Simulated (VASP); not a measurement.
# CsLi2Br3 (P1) in VASP: a series of runs, part 2 of 2

VASP 6.6.1. Earlier steps stand in the parts before.

**3. Single point, r2SCAN**

The input, POSCAR:

```
CsLi2Br3
1.0
   -2.3354078304      2.8259266677      6.6358930973
    2.3354078304     -2.8259266677      6.6358930973
    2.3354078304      2.8259266677     -6.6358930973
Cs Li Br
1 2 3
Direct
    0.0009605723      0.5086460413      0.5093617333
    0.2329597100      0.7323060203      0.4185126487
    0.6485732265      0.2026786924      0.4676500491
    0.7612679717      0.7767934606     -0.0036731693
    0.2267581415      0.2134634990      0.0004360747
    0.4820863922     -0.0012781817      0.4743584381
```

The input, INCAR.step1:

```
ALGO = Normal
EDIFF = 1E-4
ENCUT = 520
GGA = PE
ISMEAR = -1
LASPH = True
LCHARG = False
LREAL = False
LWAVE = True
NBANDS = 27
NELM = 80
PREC = Accurate
SIGMA = 0.069
```

The input, INCAR.step2:

```
ALGO = Normal
EDIFF = 1E-6
ENCUT = 520
ISIF = 2
ISMEAR = -1
ISTART = 1
LASPH = True
LCHARG = True
LELF = True
LMIXTAU = True
LREAL = False
LVHAR = True
LWAVE = False
METAGGA = R2SCAN
NBANDS = 27
NELM = 80
PREC = Accurate
SIGMA = 0.069
```

The input, KPOINTS:

```
k-points
0
Gamma
  4 4 4
```

Potentials or basis: VASP PAW PBE potentials, release 64 (Cs_sv, Li_sv, Br).

Launch:

```sh
cat potpaw_PBE.64/Cs_sv/POTCAR potpaw_PBE.64/Li_sv/POTCAR potpaw_PBE.64/Br/POTCAR > POTCAR
cp INCAR.step1 INCAR
mpirun -np 1 vasp_std > vasp.out
cp INCAR.step2 INCAR
mpirun -np 1 vasp_std > vasp.out
```

OUTCAR:

```text
EDIFF = 1E-6
   ENCUT = 520
   ISIF = 2
   ISMEAR = -1
   ISTART = 1
   LASPH = True
   LREAL = False
   METAGGA = R2SCAN
   NELM = 80
   PREC = Accurate

 ion  position               nearest neighbor table
   1  0.001  0.509  0.509-
   2  0.233  0.732  0.419-   5 2.30   5 2.61   4 2.66
   3  0.649  0.203  0.468-   6 2.51   4 2.55   5 2.57   4 2.59
   4  0.761  0.777  0.996-   3 2.55   3 2.59   2 2.66
   5  0.227  0.213  0.000-   2 2.30   3 2.57   2 2.61
   6  0.482  0.999  0.474-   3 2.51

  LATTYP: Found a body centered orthorhombic cell.
 ALAT       =     4.6708156608
 B/A-ratio  =     1.2100356224
 C/A-ratio  =     2.8414279557

  Lattice vectors:

 A1 = (  -2.3354078304,   2.8259266677,   6.6358930973)
 A2 = (   2.3354078304,  -2.8259266677,   6.6358930973)
 A3 = (   2.3354078304,   2.8259266677,  -6.6358930973)

Analysis of symmetry for initial positions (statically):
=====================================================================
 Subroutine PRICEL returns:
 Original cell was already a primitive cell.

 Routine SETGRP: Setting up the symmetry group for a
 body centered orthorhombic supercell.

 Subroutine GETGRP returns: Found  1 space group operations
 (whereof  1 operations were pure point group operations)
 out of a pool of  8 trial point group operations.

The static configuration has the point symmetry C_1 .

Analysis of symmetry for dynamics (positions and initial velocities):
=====================================================================
 Subroutine PRICEL returns:
 Original cell was already a primitive cell.

 Routine SETGRP: Setting up the symmetry group for a
 body centered orthorhombic supercell.

 Subroutine GETGRP returns: Found  1 space group operations
 (whereof  1 operations were pure point group operations)
 out of a pool of  8 trial point group operations.

The dynamic configuration has the point symmetry C_1 .

 Subroutine INISYM returns: Found  1 space group operations
 (whereof  1 operations are pure point group operations),
 and found     1 'primitive' translations

----------------------------------------------------------------------------------------

                                     Primitive cell

  volume of cell :     175.1794

  direct lattice vectors                    reciprocal lattice vectors
    -2.335407830  2.825926668  6.635893097     0.000000000  0.176933112  0.075347808
     2.335407830 -2.825926668  6.635893097     0.214095368  0.000000000  0.075347808
     2.335407830  2.825926668 -6.635893097     0.214095368  0.176933112  0.000000000

  length of vectors
     7.581231329  7.581231329  7.581231329     0.192308654  0.226967220  0.277744762

  position of ions in fractional coordinates (direct lattice)
     0.000960572  0.508646041  0.509361733
     0.232959710  0.732306020  0.418512649
     0.648573226  0.202678692  0.467650049
     0.761267972  0.776793461  0.996326831
     0.226758141  0.213463499  0.000436075
     0.482086392  0.998721818  0.474358438

  ion indices of the primitive-cell ions
   primitive index   ion index
                 1           1
[... 29 lines left out ...]

 Found     36 irreducible k-points:

 Following reciprocal coordinates:
            Coordinates               Weight
  0.000000  0.000000  0.000000      1.000000
  0.250000  0.000000  0.000000      2.000000
  0.000000 -0.250000  0.250000      2.000000
  0.500000  0.000000  0.000000      1.000000
  0.000000  0.500000  0.500000      1.000000
  0.000000  0.250000  0.000000      2.000000
[... 16 lines left out ...]
  0.500000  0.250000  0.250000      2.000000
  0.500000  0.500000  0.000000      1.000000
 [... further k-points ...]
   k-points           NKPTS =     36   k-points in BZ     NKDIM =     36   number of bands    NBANDS=     27
   number of dos      NEDOS =    301   number of ions     NIONS =      6
   total plane-waves  NPLWV = 175616
   dimension x,y,z NGX =    56 NGY =   56 NGZ =   56
   dimension x,y,z NGXF=   112 NGYF=  112 NGZF=  112
   ions per type =               1   2   3
   NGX,Y,Z   is equivalent  to a cutoff of  12.28, 12.28, 12.28 a.u.
   NGXF,Y,Z  is equivalent  to a cutoff of  24.56, 24.56, 24.56 a.u.
 SYSTEM =  unknown system
   PREC   = accura    normal or accurate (medium, high low for compatibility)
   ISTART =      1    job   : 0-new  1-cont  2-samecut
   ICHARG =      0    charge: 1-file 2-atom 10-const
   ISPIN  =      1    spin polarized calculation?
   LNONCOLLINEAR =      F non collinear calculations
   LSORBIT =      F    spin-orbit coupling
   LASPH  =      T    aspherical Exc in radial PAW
   ENCUT  =  520.0 eV  38.22 Ry    6.18 a.u.  14.10 14.10 14.10*2*pi/ulx,y,z
   NELM   =     80;   NELMIN=  2; NELMDL=  0     # of ELM steps
   EDIFF  = 0.1E-05   stopping-criterion for ELM
   LREAL  =      F    real-space projection
   EDIFFG = 0.1E-04   stopping-criterion for IOM
   NSW    =      0    number of steps for IOM
   IBRION =     -1    ionic relax: 0-MD 1-quasi-New 2-CG
   NFREE  =      0    steps in history (QN), initial steepest desc. (CG)
   ISIF   =      2    stress and relaxation
   ISYM   =      2    0-nonsym 1-usesym 2-fastsym
   POTIM  = 0.5000    time-step for ionic-motion
   TEBEG  =    0.0;   TEEND  =   0.0 temperature during run
   PSTRESS=    0.0 pullay stress
   NELECT =      36.0000    total number of electrons
   NUPDOWN=      -1.0000    fix difference up-down
   EMIN   =  10.00;   EMAX   =-10.00  energy-range for DOS
   EFERMI =   0.00;   METHOD = LEGACY
   ISMEAR =    -1;   SIGMA  =   0.07  broadening in eV -4-tet -1-fermi 0-gaus
   EFERMI_NEDOS =   21; number of points for ismear=-14 and -15
   IALGO  =     38    algorithm
   IMIX   =      4    mixing-type and parameters
     AMIX     =   0.40;   BMIX     =  1.00
     AMIX_MAG =   1.60;   BMIX_MAG =  1.00
  volume/ion in A,a.u.               =      29.20       197.03
  Fermi-wavevector in a.u.,A,eV,Ry     =   0.966084  1.825633 12.698553  0.933317
  Thomas-Fermi vector in A             =   2.095855
   LORBIT       =      0    0 simple, 1 ext, 2 COOP (PROOUT), +10 PAW based schemes
   METAGGA = R2SCAN    functional components
   LHFCALC =     F    Hartree Fock is set to
   AEXX    =    0.0000 exact exchange contribution
   IVDW    =     0    specifies the selected vdW correction
   LEPSILON=     F    determine dielectric tensor
   LRPA    =     F    only Hartree local field effects (RPA)
 non-spin polarized calculation
  energy-cutoff  :      520.00
  volume of cell :      175.18
 maximum number of plane-waves:      4739
   NGX = 29   NGY = 29   NGZ = 29

 number of electron      36.0000000 magnetization

 Free energy of the ion-electron system (eV)
  ---------------------------------------------------
  ext. energy  EPLUGINS =         0.00000000
  ---------------------------------------------------
  free energy    TOTEN  =       -80.41338974 eV

  energy without entropy =      -80.41338974  energy(sigma->0) =      -80.41338974

 E-fermi :   0.7346     XC(G=0):  -8.2172

 val. band max:       -0.7469262226   @ k =   0.0000   0.0000   0.0000
 cond. band min:       4.4051632023   @ k =   0.0000   0.0000   0.0000
 fundamental gap:      5.1520894248
 Fermi energy:         0.7346356767

 k-point     1 :       0.0000    0.0000    0.0000
  band No.  band energies     occupation
      1     -46.7241      2.00000
      2     -46.3421      2.00000
      3     -20.9091      2.00000
      4     -14.5925      2.00000
      5     -14.0361      2.00000
      6     -13.5779      2.00000
[... 709 lines left out ...]
     26       7.8024      0.00000
     27       8.4978      0.00000

 [... further k-points ...]

------------------------ aborting loop because EDIFF is reached ----------------------------------------

  FORCE on cell =-STRESS in cart. coord.  units (eV):
  Direction    XX          YY          ZZ          XY          YZ          ZX
  --------------------------------------------------------------------------------------
  -------------------------------------------------------------------------------------
  Total        1.3923406      0.3133131      0.2569470     -0.0589699     -0.1028057      0.3024001
  in kB       12.7342414      2.8655374      2.3500182     -0.5393339     -0.9402532      2.7657286
  external PRESSURE =       5.9832657 kB  Pullay stress =       0.0000000 kB

 VOLUME and BASIS-vectors are now :
 -----------------------------------------------------------------------------
  energy-cutoff  :      520.00
  volume of cell :      175.18
      direct lattice vectors                 reciprocal lattice vectors
    -2.335407830  2.825926668  6.635893097     0.000000000  0.176933112  0.075347808
     2.335407830 -2.825926668  6.635893097     0.214095368  0.000000000  0.075347808
     2.335407830  2.825926668 -6.635893097     0.214095368  0.176933112  0.000000000

 POSITION                                       TOTAL-FORCE (eV/Angst)
 -----------------------------------------------------------------------------------
      2.37522      0.00474      0.00162        -0.072933     -0.164592     -0.197947
      2.14358     -0.22843      3.62820         0.664376     -0.081985      0.644474
      0.05081      2.58161      2.54554        -0.066374      0.067384     -0.116884
      2.36309      2.77167      3.59489        -0.061268      0.169220      0.062381
     -0.03003      0.03880      2.91837        -0.508613     -0.177601     -0.189401
      2.31437     -0.11947      6.67869         0.044813      0.187575     -0.202622
 -----------------------------------------------------------------------------------
    total drift:                                0.013601      0.000400      0.006982

  FREE ENERGIE OF THE ION-ELECTRON SYSTEM (eV)
  ---------------------------------------------------
  free  energy   TOTEN  =       -80.4133897351 eV

  energy  without entropy=      -80.4133897350  energy(sigma->0) =      -80.41338974
```

Run time: 9.4 min. Hardware: 1 thread of Intel Xeon 6975P-C (Granite Rapids), shared host; peak memory 0.56 GiB.

Results:

* Free energy: -80.4134 eV
* Largest force: 0.929 eV/Å
* Band gap on the k mesh: 5.15 eV

Forces on the atoms (eV/Å):
```
Cs  -0.073 -0.165 -0.198
Li   0.664 -0.082  0.644
Li  -0.066  0.067 -0.117
Br  -0.061  0.169  0.062
Br  -0.509 -0.178 -0.189
Br   0.045  0.188 -0.203
```

Levels at points of the mesh, in eV from the valence-band top:
```csv
k point,band 14,band 15,band 16,band 17,band 18,band 19,band 20,band 21,band 22,band 23
"(0.00, 0.00, 0.00)",-0.89,-0.60,-0.32,-0.17,0.00,5.15,6.17,6.80,6.96,7.76
"(0.50, 0.00, 0.00)",-1.32,-0.90,-0.69,-0.36,-0.32,6.26,6.98,7.10,7.63,7.77
"(0.00, 0.50, 0.50)",-1.35,-0.92,-0.72,-0.35,-0.31,6.22,6.99,7.20,7.53,7.78
"(0.00, 0.50, 0.00)",-1.49,-1.06,-0.87,-0.58,-0.39,7.16,7.40,7.59,7.81,8.12
"(0.50, 0.00, 0.50)",-1.48,-1.03,-0.83,-0.59,-0.45,7.06,7.45,7.63,7.86,8.20
"(0.50, 0.50, 0.00)",-0.95,-0.46,-0.39,-0.26,-0.16,5.96,6.41,7.53,7.78,7.97
"(0.00, 0.00, 0.50)",-0.95,-0.44,-0.41,-0.25,-0.16,5.97,6.39,7.45,7.82,7.95
"(0.50, 0.50, 0.50)",-0.92,-0.83,-0.34,-0.25,-0.16,5.61,6.33,6.43,6.76,6.81
```

Caveat: the cutoff is under 1.25 times the usual one of these potentials, so pressure, stress and relaxed cells hold a basis-set (Pulay) error; the atoms stand as in a frame of molecular dynamics; the PAW data sets were made with another functional, which shifts forces and pressure a little; spin-orbit coupling is left out, which moves the levels of the heavy elements. A k mesh can miss the band edges.
